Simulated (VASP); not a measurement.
# HgPd (P4/mmm) in VASP: notebook

The runs below take HgPd through single point, with PBEsol.

Program: VASP 6.6.1. These are calculated values, not measurements. Logs are shortened: lines on timing, memory, paths and dates and some standing lists are left out, and cuts for length are marked.

## (1) The cell of the first run

Symmetry: P4/mmm, No. 123, tetragonal system. Conventional cell: a = 2.948 Å, b = 2.948 Å, c = 3.666 Å, α = 90.00°, β = 90.00°, γ = 90.00°. Hg (site symmetry 4/mmm) has 8 Pd at 2.78 Å and 6 Hg at 2.95 to 3.67 Å within 3.7 Å. Pd (site symmetry 4/mmm) has 8 Hg at 2.78 Å and 6 Pd at 2.95 to 3.67 Å within 3.7 Å.

## (2) Single point, PBEsol (15.93 Å³/atom)

Input file INCAR:

```
ALGO = Fast
EDIFF = 1E-6
ENCUT = 520
GGA = PS
ISIF = 2
ISMEAR = 0
LASPH = T
LCHARG = F
LREAL = F
LWAVE = F
NBANDS = 18
NELM = 80
PREC = Accurate
SIGMA = 0.1
```

Input file KPOINTS:

```
k-points
0
Gamma
  14 14 12
```

Input file POSCAR:

```
HgPd
1.0
    2.9480307495      0.0000000000      0.0000000000
    0.0000000000      2.9480307495      0.0000000000
    0.0000000000      0.0000000000      3.6659636823
Hg Pd
1 1
Direct
    0.0000000000      0.0000000000      0.0000000000
    0.5000000000      0.5000000000      0.5000000000
```

Potentials or basis: VASP PAW PBE potentials, release 64 (Hg, Pd).

On the command line:

```console
$ cat potpaw_PBE.64/Hg/POTCAR potpaw_PBE.64/Pd/POTCAR > POTCAR
$ mpirun -np 1 vasp_std > vasp.out
```

OUTCAR:

```text
EDIFF = 1E-6
   ENCUT = 520
   GGA = PS
   ISIF = 2
   ISMEAR = 0
   LASPH = T
   LREAL = F
   NELM = 80
   PREC = Accurate

 ion  position               nearest neighbor table
   1  0.000  0.000  0.000-   2 2.78   2 2.78   2 2.78   2 2.78   2 2.78   2 2.78   2 2.78   2 2.78

   2  0.500  0.500  0.500-   1 2.78   1 2.78   1 2.78   1 2.78   1 2.78   1 2.78   1 2.78   1 2.78

  LATTYP: Found a simple tetragonal cell.
 ALAT       =     2.9480307495
 C/A-ratio  =     1.2435296623

  Lattice vectors:

 A1 = (   2.9480307495,   0.0000000000,   0.0000000000)
 A2 = (   0.0000000000,   2.9480307495,   0.0000000000)
 A3 = (   0.0000000000,   0.0000000000,   3.6659636823)

Analysis of symmetry for initial positions (statically):
=====================================================================
 Subroutine PRICEL returns:
 Original cell was already a primitive cell.

 Routine SETGRP: Setting up the symmetry group for a
 simple tetragonal supercell.

 Subroutine GETGRP returns: Found 16 space group operations
 (whereof 16 operations were pure point group operations)
 out of a pool of 16 trial point group operations.

The static configuration has the point symmetry D_4h.

Analysis of symmetry for dynamics (positions and initial velocities):
=====================================================================
 Subroutine PRICEL returns:
 Original cell was already a primitive cell.

 Routine SETGRP: Setting up the symmetry group for a
 simple tetragonal supercell.

 Subroutine GETGRP returns: Found 16 space group operations
 (whereof 16 operations were pure point group operations)
 out of a pool of 16 trial point group operations.

The dynamic configuration has the point symmetry D_4h.

 Subroutine INISYM returns: Found 16 space group operations
 (whereof 16 operations are pure point group operations),
 and found     1 'primitive' translations

----------------------------------------------------------------------------------------

                                     Primitive cell

  volume of cell :      31.8605

  direct lattice vectors                    reciprocal lattice vectors
     2.948030749  0.000000000  0.000000000     0.339209488  0.000000000  0.000000000
     0.000000000  2.948030749  0.000000000     0.000000000  0.339209488  0.000000000
[... 81 lines left out ...]
   LSORBIT =      F    spin-orbit coupling
   LASPH  =      T    aspherical Exc in radial PAW
   ENCUT  =  520.0 eV  38.22 Ry    6.18 a.u.   5.48  5.48  6.82*2*pi/ulx,y,z
   NELM   =     80;   NELMIN=  2; NELMDL= -5     # of ELM steps
   EDIFF  = 0.1E-05   stopping-criterion for ELM
   LREAL  =      F    real-space projection
   EDIFFG = 0.1E-04   stopping-criterion for IOM
   NSW    =      0    number of steps for IOM
   IBRION =     -1    ionic relax: 0-MD 1-quasi-New 2-CG
   NFREE  =      0    steps in history (QN), initial steepest desc. (CG)
   ISIF   =      2    stress and relaxation
   ISYM   =      2    0-nonsym 1-usesym 2-fastsym
   POTIM  = 0.5000    time-step for ionic-motion
   TEBEG  =    0.0;   TEEND  =   0.0 temperature during run
   PSTRESS=    0.0 pullay stress
   NELECT =      22.0000    total number of electrons
   NUPDOWN=      -1.0000    fix difference up-down
   EMIN   =  10.00;   EMAX   =-10.00  energy-range for DOS
   EFERMI =   0.00;   METHOD = LEGACY
   ISMEAR =     0;   SIGMA  =   0.10  broadening in eV -4-tet -1-fermi 0-gaus
   EFERMI_NEDOS =   21; number of points for ismear=-14 and -15
   IALGO  =     68    algorithm
   IMIX   =      4    mixing-type and parameters
     AMIX     =   0.40;   BMIX     =  1.00
     AMIX_MAG =   1.60;   BMIX_MAG =  1.00
  volume/ion in A,a.u.               =      15.93       107.50
  Fermi-wavevector in a.u.,A,eV,Ry     =   1.446988  2.734411 28.487538  2.093775
  Thomas-Fermi vector in A             =   2.564994
   LORBIT       =      0    0 simple, 1 ext, 2 COOP (PROOUT), +10 PAW based schemes
   GGA     = PS    functional components
   LHFCALC =     F    Hartree Fock is set to
   AEXX    =    0.0000 exact exchange contribution
   IVDW    =     0    specifies the selected vdW correction
   LEPSILON=     F    determine dielectric tensor
   LRPA    =     F    only Hartree local field effects (RPA)
 non-spin polarized calculation
 RMM-DIIS sequential band-by-band and
 Gauss-broadening in eV      SIGMA  =   0.10
  energy-cutoff  :      520.00
  volume of cell :       31.86
 maximum number of plane-waves:       882
 NGX is ok and might be reduce to    24
   NGX = 11   NGY = 11   NGZ = 13

 number of electron      22.0000002 magnetization

 Free energy of the ion-electron system (eV)
  ---------------------------------------------------
  ext. energy  EPLUGINS =         0.00000000
  ---------------------------------------------------
  free energy    TOTEN  =        -6.90427054 eV

  energy without entropy =       -6.90240838  energy(sigma->0) =       -6.90333946

 E-fermi :   7.6142     XC(G=0): -13.1023

 val. band max:        7.5983139282   @ k =   0.1429   0.1429   0.3333
 cond. band min:       7.6354641572   @ k =   0.5000   0.0000   0.2500
 fundamental gap:      0.0371502290
 Fermi energy:         7.6141821833

 k-point     1 :       0.0000    0.0000    0.0000
  band No.  band energies     occupation
      1      -2.7790      2.00000
      2      -1.4203      2.00000
      3      -1.0964      2.00000
      4       0.4163      2.00000
      5       0.4163      2.00000
      6       1.0275      2.00000
[... 481 lines left out ...]
      5       0.0776      2.00000
      6       1.6419      2.00000
[... 10 lines left out ...]
     17      21.2112      0.00000
     18      21.8936      0.00000

 [... further k-points ...]

------------------------ aborting loop because EDIFF is reached ----------------------------------------

  FORCE on cell =-STRESS in cart. coord.  units (eV):
  Direction    XX          YY          ZZ          XY          YZ          ZX
  --------------------------------------------------------------------------------------
  -------------------------------------------------------------------------------------
  Total        2.4155627      2.4155627      2.4476739      0.0000000      0.0000000      0.0000000
  in kB      121.4721484    121.4721484    123.0869381      0.0000000      0.0000000      0.0000000
  external PRESSURE =     122.0104117 kB  Pullay stress =       0.0000000 kB

 VOLUME and BASIS-vectors are now :
 -----------------------------------------------------------------------------
  energy-cutoff  :      520.00
  volume of cell :       31.86
      direct lattice vectors                 reciprocal lattice vectors
     2.948030749  0.000000000  0.000000000     0.339209488  0.000000000  0.000000000
     0.000000000  2.948030749  0.000000000     0.000000000  0.339209488  0.000000000
     0.000000000  0.000000000  3.665963682     0.000000000  0.000000000  0.272779571

 POSITION                                       TOTAL-FORCE (eV/Angst)
 -----------------------------------------------------------------------------------
      0.00000      0.00000      0.00000         0.000000      0.000000      0.000000
      1.47402      1.47402      1.83298         0.000000      0.000000      0.000000
 -----------------------------------------------------------------------------------
    total drift:                                0.000000      0.000000     -0.000000

  FREE ENERGIE OF THE ION-ELECTRON SYSTEM (eV)
  ---------------------------------------------------
  free  energy   TOTEN  =        -6.9042705424 eV

  energy  without entropy=       -6.9024083801  energy(sigma->0) =       -6.90333946
```

OSZICAR:

```text
N       E                     dE             d eps       ncg     rms          rms(c)
DAV:   1     0.153074268705E+03    0.15307E+03   -0.11979E+04  9280   0.123E+03
DAV:   2    -0.429327252234E+01   -0.15737E+03   -0.14942E+03  9416   0.303E+02
DAV:   3    -0.730119201746E+01   -0.30079E+01   -0.29968E+01 10300   0.476E+01
DAV:   4    -0.731455426414E+01   -0.13362E-01   -0.13360E-01 10096   0.286E+00
DAV:   5    -0.731472690563E+01   -0.17264E-03   -0.17264E-03 10018   0.368E-01    0.121E+01
RMM:   6    -0.696265451642E+01    0.35207E+00   -0.49602E-01  9137   0.565E+00    0.866E+00
RMM:   7    -0.691517596433E+01    0.47479E-01   -0.11128E-01  9379   0.252E+00    0.292E+00
RMM:   8    -0.690595855180E+01    0.92174E-02   -0.18362E-02  9518   0.940E-01    0.999E-01
RMM:   9    -0.690428764941E+01    0.16709E-02   -0.31353E-03  9811   0.547E-01    0.917E-02
RMM:  10    -0.690426788053E+01    0.19769E-04   -0.13065E-04 10292   0.951E-02    0.307E-02
RMM:  11    -0.690426986625E+01   -0.19857E-05   -0.24343E-05 10562   0.342E-02    0.943E-03
RMM:  12    -0.690427054236E+01   -0.67611E-06   -0.51583E-06  8817   0.167E-02
   1 F= -.69042705E+01 E0= -.69033395E+01  d E =-.186216E-02
```

stdout:

```text
POSCAR found type information on POSCAR HgPd
 POSCAR found :  2 types and       2 ions
 scaLAPACK will be used
 -----------------------------------------------------------------------------
|                                                                             |
|                                                                             |
|     You enforced a specific xc type in the INCAR file but a different       |
|     I HOPE YOU KNOW WHAT YOU ARE DOING!                                     |
|                                                                             |
 -----------------------------------------------------------------------------

 LDA part: xc-table for (Slater+PW92), standard interpolation
 POSCAR, INCAR and KPOINTS ok, starting setup
 FFT: planning ... GRIDC
 FFT: planning ... GRID_SOFT
 FFT: planning ... GRID
 WAVECAR not read
 entering main loop
```

It took 35 s on 1 thread of Intel Xeon 6975P-C (Granite Rapids), shared host; peak memory 0.26 GiB.

Results:

* Free energy: -6.9043 eV
* Pressure: 12.2 GPa
* Band gap on the k mesh: zero (bands 11 and 12 overlap by 4.12 eV)

Stress tensor (GPa, compression positive):
```
12.15  0.00  0.00
 0.00 12.15  0.00
 0.00  0.00 12.31
```

Caveat: the cell stands under pressure; the PAW data sets were made with another functional, which shifts forces and pressure a little; spin-orbit coupling is left out, which moves the levels of the heavy elements.

[end of part 1 of 2]
